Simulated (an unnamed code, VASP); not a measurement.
## AlP in two plane-wave programs

Aim: how closely do two programs agree when they are given the same cell, functional and k mesh? The cell is taken from a series of runs on this material, whose earlier steps may have relaxed, scaled, displaced or heated it; both programs get it as it stands.

Main program and level: unnamed code; plane waves, with VASP 6.6.1 beside it; PBE.

### 1. Set-up

The structure is cubic, space group F-43m (No. 216). The conventional cell has a = 5.507 Å, b = 5.507 Å, c = 5.507 Å, α = 90.00°, β = 90.00°, γ = 90.00°. Nearest to Al lie 4 P at 2.38 Å. Nearest to P lie 4 Al at 2.38 Å. Farther neighbours are not listed.

Coordinates:

```cif
data_structure
_symmetry_space_group_name_H-M 'F-43m'
_symmetry_Int_Tables_number 216
_cell_length_a 5.5072
_cell_length_b 5.5072
_cell_length_c 5.5072
_cell_angle_alpha 90.000
_cell_angle_beta 90.000
_cell_angle_gamma 90.000
_cell_volume 167.03
loop_
_atom_site_label
_atom_site_type_symbol
_atom_site_symmetry_multiplicity
_atom_site_Wyckoff_symbol
_atom_site_fract_x
_atom_site_fract_y
_atom_site_fract_z
_atom_site_occupancy
Al1 Al 4 a 0.00000 0.00000 0.00000 1
P1 P 4 d 0.25000 0.25000 0.75000 1
```

### 2. VASP: relaxation of cell and atoms, PBE

The relaxed volume is the usual yardstick between codes: in a stiff, nearly cubic crystal its relative difference is about their pressure difference at one cell divided by the bulk modulus.

Lines of VASP's logs that name or quote its potential files are left out.

File INCAR:

```
SYSTEM = AlP
PREC = Accurate
ENCUT = 500
EDIFF = 1E-07
NELM = 120
ISMEAR = 0
SIGMA = 0.01
LREAL = .FALSE.
ALGO = Normal
GGA = PE
NBANDS = 10
LORBIT = 11
LWAVE = .FALSE.
LCHARG = .FALSE.
ISIF = 3
IBRION = 2
NSW = 80
EDIFFG = -0.005
LASPH = .TRUE.
GGA_COMPAT = .FALSE.
NELMIN = 4
EFERMI = MIDGAP
```

File POSCAR:

```
AlP
1.0
    0.0000000000      2.7535790000      2.7535790000
    2.7535790000      0.0000000000      2.7535790000
    2.7535790000      2.7535790000      0.0000000000
Al P
1 1
Direct
    0.0000000000      0.0000000000      0.0000000000
    0.2499999092      0.2499999092      0.2499999092
```

File KPOINTS:

```
Automatic mesh
0
Gamma
12 12 12
0 0 0
```

PAW data sets: Al and P (PBE family, release 64).

Command:

```sh
mpirun -np 1 vasp_std
```

Numbers of over 12 decimals in the logs are rounded to 6 here.

The log of the run:

```text
[banner, memory and clock lines left out]
running    1 mpi-ranks, on    1 nodes
 distrk:  each k-point on    1 cores,    1 groups
 distr:  one band on    1 cores,    1 groups

 POSCAR found type information on POSCAR AlP
 POSCAR found :  2 types and       2 ions
 LDA part: xc-table for (Slater+PW92), standard interpolation
 POSCAR, INCAR and KPOINTS ok, starting setup
 FFT: planning ... GRIDC
 FFT: planning ... GRID_SOFT
 FFT: planning ... GRID
 WAVECAR not read
 entering main loop
       N       E                     dE             d eps       ncg     rms          rms(c)
DAV:   1     0.119200613711E+02    0.11920E+02   -0.30071E+03  1456   0.584E+02
DAV:   2    -0.983169030052E+01   -0.21752E+02   -0.20511E+02  1952   0.921E+01
DAV:   3    -0.107117554388E+02   -0.88007E+00   -0.87841E+00  1848   0.184E+01
DAV:   4    -0.107188574109E+02   -0.71020E-02   -0.71014E-02  1758   0.193E+00
DAV:   5    -0.107189652255E+02   -0.10781E-03   -0.10781E-03  1750   0.224E-01    0.441E+00
DAV:   6    -0.104170789333E+02    0.30189E+00   -0.65624E-01  1574   0.320E+00    0.279E+00
DAV:   7    -0.103771602231E+02    0.39919E-01   -0.21605E-01  1750   0.202E+00    0.142E+00
DAV:   8    -0.103775904633E+02   -0.43024E-03   -0.15326E-02  1606   0.647E-01    0.237E-01
DAV:   9    -0.103775210266E+02    0.69437E-04   -0.71507E-04  1604   0.158E-01    0.995E-02
DAV:  10    -0.103776944013E+02   -0.17337E-03   -0.27834E-04  1586   0.949E-02    0.156E-02
DAV:  11    -0.103776958817E+02   -0.14804E-05   -0.30713E-05  1914   0.250E-02    0.880E-03
DAV:  12    -0.103776965797E+02   -0.69796E-06   -0.14137E-06  1592   0.788E-03    0.464E-03
DAV:  13    -0.103776969599E+02   -0.38016E-06   -0.69383E-07  1586   0.414E-03    0.195E-03
DAV:  14    -0.103776969181E+02    0.41765E-07   -0.19932E-08   804   0.861E-04
   1 F= -.10377697E+02 E0= -.10377697E+02  d E =-.103777E+02
 curvature:   0.00 expect dE= 0.000E+00 dE for cont linesearch  0.000E+00
 trial: gam= 0.00000 g(F)=  0.233E-41 g(S)=  0.257E-04 ort = 0.000E+00 (trialstep = 0.100E+01)
 search vector abs. value=  0.257E-04
 bond charge predicted
       N       E                     dE             d eps       ncg     rms          rms(c)
DAV:   1    -0.103777242431E+02   -0.27283E-04   -0.54489E-04  1518   0.115E-01    0.265E-02
DAV:   2    -0.103777060320E+02    0.18211E-04   -0.42580E-05  1558   0.302E-02    0.150E-02
DAV:   3    -0.103777029539E+02    0.30781E-05   -0.13858E-05  1642   0.164E-02    0.438E-03
DAV:   4    -0.103777030586E+02   -0.10480E-06   -0.41924E-07  1546   0.378E-03    0.352E-03
DAV:   5    -0.103777033299E+02   -0.27129E-06   -0.11368E-07   794   0.175E-03    0.113E-03
DAV:   6    -0.103777033998E+02   -0.69841E-07   -0.13653E-08   732   0.816E-04
   2 F= -.10377703E+02 E0= -.10377703E+02  d E =-.648169E-05
 trial-energy change:   -0.000006  1 .order   -0.000005   -0.000026    0.000015
 step:   0.6687(harm=  0.6325)  dis= 0.00000  next Energy=   -10.377706 (dE=-0.891E-05)
 bond charge predicted
       N       E                     dE             d eps       ncg     rms          rms(c)
DAV:   1    -0.103777085989E+02   -0.52690E-05   -0.59953E-05  1520   0.382E-02    0.867E-03
DAV:   2    -0.103777065744E+02    0.20245E-05   -0.46783E-06  1562   0.100E-02    0.490E-03
DAV:   3    -0.103777059915E+02    0.58294E-06   -0.15148E-06  1638   0.544E-03    0.147E-03
DAV:   4    -0.103777058543E+02    0.13711E-06   -0.43137E-08   734   0.125E-03    0.111E-03
DAV:   5    -0.103777057074E+02    0.14698E-06   -0.14786E-08   732   0.704E-04    0.400E-04
DAV:   6    -0.103777056910E+02    0.16362E-07   -0.16837E-09   732   0.315E-04
   3 F= -.10377706E+02 E0= -.10377706E+02  d E =-.877292E-05
 curvature:  -0.31 expect dE=-0.303E-07 dE for cont linesearch -0.303E-07
 trial: gam= 0.00000 g(F)=  0.231E-41 g(S)=  0.967E-07 ort =-0.158E-05 (trialstep = 0.934E+00)
 search vector abs. value=  0.968E-07
 reached required accuracy - stopping structural energy minimisation
```

From OUTCAR (step 2):

```text
ion  position               nearest neighbor table
   1  0.000  0.000  0.000-   2 2.38   2 2.38   2 2.38   2 2.38
   2  0.250  0.250  0.250-   1 2.38   1 2.38   1 2.38   1 2.38

  LATTYP: Found a face centered cubic cell.
 ALAT       =     5.5071580000

 Subroutine GETGRP returns: Found 24 space group operations
 (whereof 24 operations were pure point group operations)

The static configuration has the point symmetry T_d .

 Found     72 irreducible k-points:

   k-points           NKPTS =     72   k-points in BZ     NKDIM =     72   number of bands    NBANDS=     10

   dimension x,y,z NGX =    28 NGY =   28 NGZ =   28
   dimension x,y,z NGXF=    56 NGYF=   56 NGZF=   56

   ENCUT  =  500.0 eV  36.75 Ry    6.06 a.u.   7.10  7.10  7.10*2*pi/ulx,y,z

   NELECT =       8.0000    total number of electrons

 k-points in reciprocal lattice and weights: Automatic mesh
   0.00000000  0.00000000  0.00000000       0.001
   0.08333333  0.00000000  0.00000000       0.005
   0.16666667  0.00000000  0.00000000       0.005
   0.25000000  0.00000000  0.00000000       0.005
   0.33333333  0.00000000  0.00000000       0.005
   0.41666667  0.00000000  0.00000000       0.005
   0.50000000  0.00000000  0.00000000       0.002
   0.08333333  0.08333333  0.00000000       0.003
   0.16666667  0.08333333  0.00000000       0.014
[...]
-0.33333333  0.50000000  0.16666667       0.007
  -0.25000000  0.50000000  0.25000000       0.003

 average (electrostatic) potential at core
       1 -75.3243       2 -82.8127

 E-fermi :   5.1685

 k-point     1 :       0.0000    0.0000    0.0000
  band No.  band energies     occupation
      1      -7.0099      2.00000
      2       4.3543      2.00000
      3       4.3544      2.00000
      4       4.3544      2.00000
      5       7.4483      0.00000
      6       8.8814      0.00000
      7       8.8814      0.00000
      8       8.8814      0.00000
      9      13.1610      0.00000
    ...

 k-point     2 :       0.0833    0.0000    0.0000
  band No.  band energies     occupation
      1      -6.9349      2.00000
      2       3.7244      2.00000
      3       4.2858      2.00000
      4       4.2858      2.00000
      5       7.8139      0.00000
      6       9.0095      0.00000
      7       9.0165      0.00000
      8       9.0165      0.00000
      9      12.8928      0.00000
    ...

 k-point     3 :       0.1667    0.0000    0.0000
  band No.  band energies     occupation
      1      -6.7156      2.00000
      2       2.5016      2.00000
      3       4.1175      2.00000
      4       4.1175      2.00000
      5       7.8608      0.00000
      6       9.3073      0.00000
      7       9.3073      0.00000
      8       9.8853      0.00000
      9      12.5322      0.00000
    ...

  Total        0.0011560      0.0011560      0.0011560      0.0000000      0.0000000      0.0000000
  in kB        0.0443948      0.0443948      0.0443948      0.0000000      0.0000000      0.0000000
  external PRESSURE =       0.0443948 kB  Pullay stress =       0.0000000 kB

  energy-cutoff  :      500.00
  volume of cell :       41.72
      direct lattice vectors                 reciprocal lattice vectors
    -0.000000000  2.752742558  2.752742558    -0.181637036  0.181637036  0.181637036
     2.752742558  0.000000000  2.752742558     0.181637036 -0.181637036  0.181637036
     2.752742558  2.752742558 -0.000000000     0.181637036  0.181637036 -0.181637036

 POSITION                                       TOTAL-FORCE (eV/Angst)
 -----------------------------------------------------------------------------------
      0.00000      0.00000      0.00000         0.000000      0.000000      0.000000
      1.37637      1.37637      1.37637        -0.000000     -0.000000     -0.000000
 -----------------------------------------------------------------------------------
    total drift:                                0.000123      0.000123      0.000123

  FREE ENERGIE OF THE ION-ELECTRON SYSTEM (eV)
  ---------------------------------------------------
  free  energy   TOTEN  =       -10.3777056910 eV

  energy  without entropy=      -10.3777056910  energy(sigma->0) =      -10.37770569

 reached required accuracy - stopping structural energy minimisation

 total charge
# of ion       s       p       d       tot
------------------------------------------
    1        0.394   0.375   0.000   0.769
    2        1.010   1.580   0.000   2.591
--------------------------------------------------
tot          1.404   1.955   0.000   3.360

[... 3 further parts left out ...]
```

CONTCAR:

```
AlP
   1.00000000000000
    -0.0000000000000000    2.7527425584784231    2.7527425584784231
     2.7527425584784231    0.0000000000000000    2.7527425584784231
     2.7527425584784231    2.7527425584784231   -0.0000000000000000
  Al              P
     1     1
Direct
     0.0000000000000000    0.0000000000000000    0.0000000000000000
     0.2499999091999996    0.2499999091999996    0.2499999091999996
```

### 3. The unnamed code: relaxation of cell and atoms, PBE

The unnamed code runs on its PAW soft_1 files.

The same cell, functional and mesh now go to the unnamed code, which takes its cutoff from its data sets.

File input.yaml:

```yaml
crystal:
  lattice:
    - [0.0, 2.75357855, 2.75357855]
    - [2.75357855, 0.0, 2.75357855]
    - [2.75357855, 2.75357855, 0.0]
  atoms:
    - { symbol: Al, position: [0.0, 0.0, 0.0] }
    - { symbol: P, position: [0.25, 0.25, 0.25] }
kpoints:
  mp_grid: { grid: [12, 12, 12] }
hamiltonian:
  xc: pbe
  pseudopotentials: { kind: paw, paw: { folder: soft_1 } }
scf:
  occupations: { method: fixed }
output:
  forces: true
  stress: true
  eigenvalues: true
relax:
  adjacent_minimum: "off"
  f_tol: 0.001
  max_steps: 60
  cell: { stress_tol: 0.01 }
```

Command:

```sh
dft run input.yaml --threads 4 --pin off --max-ram 10240MiB --backend cpu --events-out ev --progress --plain --runs-dir out
```

The log of the run:

```text
Engine: dft, aarch64-unknown-linux-gnu
Pseudopotentials: kind: paw
Pseudopotential: Al, paw, valence charge 3, recommended cutoff 420 eV (normal), soft_1/Al.paw
Pseudopotential: P, paw, valence charge 5, recommended cutoff 420 eV (normal), soft_1/P.paw
Functional definition: PBE
  parameter kappa = 0.804
  parameter beta = 0.066725
  exchange = pbe_x(kappa = kappa, mu = beta*pi^2/3)
  correlation = pbe_c(beta = beta)
Crystal: 2 atoms, lattice volume = 41.756 Å³
Basis set: ecut = 420 eV, 869 PW (Γ), exchange–correlation on 54×54×54 points (8 copies of the dense FFT grid, shifted against one another)
Bands: 8, of which v1, the nominal top of the filled ones, is band 4 counted from 1 (3 counted from 0)
Symmetry: 24 space group operations
Space group: F-43m (ITA 216), of the structure as read, at distance tolerance 3.5e-5 Å
k-points: 72 of 1728 (time reversal used)
Non-local potential: Al, projectors of the file, l = 0: 2, l = 1: 2, l = 2: 1
Non-local potential: P, projectors of the file, l = 0: 2, l = 1: 2, l = 2: 1
PAW form: soft (Blöchl's): semilocal exchange-correlation on the pseudo side does not see the compensation charge
PAW one-centre angular grid: Al, 110 points (default); XC on 64 Gauss nodes
PAW one-centre angular grid: P, 110 points (default); XC on 64 Gauss nodes
Initial density: superposition of atomic densities (chi_scale 0.1, normalization cell, long waves kept (reshape's long-wave potential 0.00 eV rms))
Initial wavefunctions: pseudopotential atomic-orbital guess
Functional: x = pbe(κ = 0.804, μ = 0.219515), c = pbe(β = 0.066725)
SCF iter   1: F=—  HF=-1294.710682 eV  |F-HF|=—  |Δ(HF+E_count)|=         —  Δρ=4.35e-2  dr2=1.04e0  ethr=3.10e-3  ⟨swp⟩=5.3  Hψ=4273  notcnv=0  defer=131
preconditioner: auto → none  [insulator: Δε(μ)=2.188 eV  Ē_g=10.093 eV  n_scr=8 (ndim 8)  ℏωp=16.3 eV  f_vac=0.000  ε∞_Penn≈3.6]
SCF iter   2: F=—  HF=-1294.460648 eV  |F-HF|=—  |Δ(HF+E_count)|=   2.50e-1  Δρ=1.85e-2  dr2=1.02e-1  ethr=3.10e-3  ⟨swp⟩=3.3  Hψ=1651  notcnv=0  defer=127
SCF iter   3: F=—  HF=-1294.447009 eV  |F-HF|=—  |Δ(HF+E_count)|=   1.36e-2  Δρ=6.38e-3  dr2=1.38e-2  ethr=1.27e-3  ⟨swp⟩=1.8  Hψ=675  notcnv=0  defer=130
SCF iter   4: F=—  HF=-1294.445794 eV  |F-HF|=—  |Δ(HF+E_count)|=   1.22e-3  Δρ=4.74e-4  dr2=8.31e-5  ethr=1.72e-4  ⟨swp⟩=3.0  Hψ=904  notcnv=0  defer=138
SCF iter   5: F=—  HF=-1294.445860 eV  |F-HF|=—  |Δ(HF+E_count)|=   6.62e-5  Δρ=6.86e-5  dr2=1.44e-6  ethr=1.04e-6  ⟨swp⟩=2.0  Hψ=982  notcnv=0  defer=136
SCF iter   6: F=-1294.445861 eV  HF=-1294.445861 eV  |F-HF|=8.82e-10  |Δ(HF+E_count)|=   9.66e-7  Δρ=1.28e-5  dr2=5.51e-8  ethr=1.25e-9  ⟨swp⟩=9.8  Hψ=4802  notcnv=0
SCF 1 converged in 6 iterations: F = -1294.445861 eV  dr2 = 5.51e-8
  greatest PAW one-centre occupation: 0.773 electrons in one spin orbital (limit 2), on the P atom at site 1 (counted from 0), in its partial waves of l = 0
relax step   1: F+E_penalty+E_count = -1294.44586125 eV  Δ(F+E_penalty+E_count) = +0.000e0 eV  max|allowed force component| = 1.758e-16 eV/Å  Δτ_max = 0.0000 Å  P = +0.006 GPa  Ω = 41.756 Å³  (6 SCF iters, dr2 threshold 1.00e-7 eV, accepted)
Initial density: handed on by an earlier stage of this run
Initial wavefunctions: pseudopotential atomic-orbital guess (no wavefunctions were taken with the density)
iter 1 solved again at ethr=4.63e-7 eV; its pass at ethr=3.10e-3 eV (dr2=3.71e-5 eV) is discarded
SCF iter   1: F=—  HF=-1294.445840 eV  |F-HF|=—  |Δ(HF+E_count)|=         —  Δρ=1.42e-5  dr2=6.11e-8  ethr=4.63e-7  ⟨swp⟩=3.3  Hψ=6096  notcnv=0  defer=139
preconditioner: auto → none  [insulator: Δε(μ)=1.632 eV  Ē_g=9.851 eV  n_scr=8 (ndim 8)  ℏωp=16.3 eV  f_vac=0.000  ε∞_Penn≈3.7]
SCF iter   2: F=—  HF=-1294.445861 eV  |F-HF|=—  |Δ(HF+E_count)|=   2.13e-5  Δρ=5.22e-6  dr2=5.98e-9  ethr=7.64e-10  ⟨swp⟩=2.8  Hψ=947  notcnv=0  defer=130
SCF iter   3: F=—  HF=-1294.445861 eV  |F-HF|=—  |Δ(HF+E_count)|=   6.42e-9  Δρ=1.76e-6  dr2=8.86e-10  ethr=7.48e-11  ⟨swp⟩=2.5  Hψ=824  notcnv=0  defer=130
SCF iter   4: F=—  HF=-1294.445861 eV  |F-HF|=—  |Δ(HF+E_count)|=   1.24e-9  Δρ=1.92e-7  dr2=1.47e-11  ethr=1.11e-11  ⟨swp⟩=2.1  Hψ=843  notcnv=0  defer=130
SCF iter   5: F=-1294.445861 eV  HF=-1294.445861 eV  |F-HF|=2.27e-13  |Δ(HF+E_count)|=  2.68e-11  Δρ=3.56e-8  dr2=2.74e-13  ethr=1.00e-12  ⟨swp⟩=9.0  Hψ=5052  notcnv=0
SCF 2 converged in 5 iterations: F = -1294.445861 eV  dr2 = 2.74e-13
relax step   2: F+E_penalty+E_count = -1294.44586126 eV  Δ(F+E_penalty+E_count) = -1.303e-8 eV  max|allowed force component| = 1.480e-16 eV/Å  Δτ_max = 0.0000 Å  P = +0.006 GPa  Ω = 41.756 Å³  stress off target by 5.52e-3 GPa  SCF on the basis re-selected at this cell (its energy is not comparable with the rows above)  (5 SCF iters)
basis re-selected at this cell: Δ(F+E_penalty+E_count) = -1.303e-8 eV, ΔP = -0.000 GPa vs the last step (what re-selecting the basis moved, of the pressure what is left beyond the Pulay correction that the steps carried, after the strain that the cell walked since its last selection, with what the two solves' SCF thresholds leave and, on support functions, any second-order correction that the steps lacked; it is no m [...]
SCF converged after 5 iterations
Free energy (F): -1294.445861 eV
Harris-Foulkes:  -1294.445861 eV  (|F-HF|=2.27e-13)
Internal energy: -1294.445861 eV  (E = F + TS)
E sigma→0 (E₀):  -1294.445861 eV
Fermi energy:    4.786908 eV
--- Per-component energies (eV) ---
  E_band       = 3.269054
  E_kinetic    = 91.401330
  E_local      = -80.291426  (includes V_loc(G=0)·N_el)
  E_nonlocal   = 42.419845
  E_hartree    = 25.554800
  E_xc         = -110.609953
  E_vxc        = -90.152494  (∫ρ·V_xc dr)
  E_paw        = -1027.670128  (= ΣΔE_a)
  E_vpaw       = -11.217797  (= ΣTr[D̂ρ^β])
  E_aug_tail   = -0.000002  (compensation charges beyond the density's cutoff)
  E_ewald      = -235.250327
  E_smearing   = -0.000000  (= −TS)
  E_closure    = 0.000000  (closes the sum)
  Σ components = -1294.445861   (vs F -1294.445861, Δ=0.00e0)
--- Forces (eV/Å), atoms counted from 1 ---
  atom   1  Al     0.00000000    -0.00000000     0.00000000
  atom   2  P     -0.00000000    -0.00000000    -0.00000000
  max |Σ_I F_I| component: 3.70e-17 eV/Å
--- Stress (GPa, compression-positive) ---
        0.005521       0.000000      -0.000000
       -0.000000       0.005521       0.000000
       -0.000000       0.000000       0.005521
  P = ⅓ Tr σ = 0.0055 GPa (0.055 kbar)
--- Band table (eV; the first three rows and the last of 72) ---
  k-point 0: bands = ["-6.5650", "4.7869", "4.7869", "4.7869", "7.8759", "9.3144", "9.3144", "9.3144"]
  k-point 1: bands = ["-6.4902", "4.1579", "4.7187", "4.7187", "8.2425", "9.4410", "9.4490", "9.4490"]
  k-point 2: bands = ["-6.2713", "2.9372", "4.5512", "4.5512", "8.2925", "9.7381", "9.7381", "10.3129"]
  k-point 71: bands = ["-4.2695", "-0.0608", "1.7160", "2.0640", "9.1033", "10.6001", "10.9088", "11.0786"]
--- Relaxed structure (1 steps of the walk, 1 accepted, 1 SCFs on fresh bases) ---
  F+E_penalty+E_count = -1294.44586126 eV   max|allowed force component| = 1.480e-16 eV/Å   (the final SCF, on the basis selected at the relaxed cell)
  cell:  # Å, volume = 41.7563 Å³
    - [0.0, 2.75357855, 2.75357855]
    - [2.75357855, 0.0, 2.75357855]
    - [2.75357855, 2.75357855, 0.0]
  atoms:
    - { symbol: Al, position: [0.0, 0.0, 0.0] }
    - { symbol: P, position: [0.25, 0.25, 0.25] }
```

Elapsed: 1.5 s, on 4 threads of Arm Neoverse V2, shared host; peak memory 0.32 GiB.

### 4. Differences

Known differences besides the potentials themselves: fixed occupations in the unnamed code, narrow Gaussian smearing in VASP; the cutoff is 420 eV in the unnamed code and 500 eV in VASP; the unnamed code adds a Pulay correction to the stress that steers its cell, VASP none. Total energies have different zeros and are not compared.

Compared:

```
                                         quantity  unnamed  VASP  difference
                                      volume (Å³)   41.76  41.72     +0.09 %
edge a after relaxation, in the typed setting (Å)   3.894  3.893     +0.03 %
```

### 5. Summary of results

```
difference in volume (relaxation of cell and atoms, PBE) : 0.091 %
```

The difference in volume is 0.091 % (relaxation of cell and atoms, PBE), within the 1.2 % picked in this series as the mark of a large difference, as far as the stopping tolerances let one tell. Such differences can come from data sets, numerical settings and the points named under the comparisons, not from the functional's error against experiment.

[Lines on the potential files, build, host, timing and source positions are cut from VASP's logs without a mark.]

[Logs are printed without paths, hosts, clocks, repeated set-up lines and the standing remarks that a program may print on its own settings, such as how far it seeks lower states.]

[Hosts, paths, dates, database ids (printed as entryN), source tags and the programs' standing remarks are cut or masked in the printed files.]

[VASP runs that did not converge can be left out without a line of their own.]
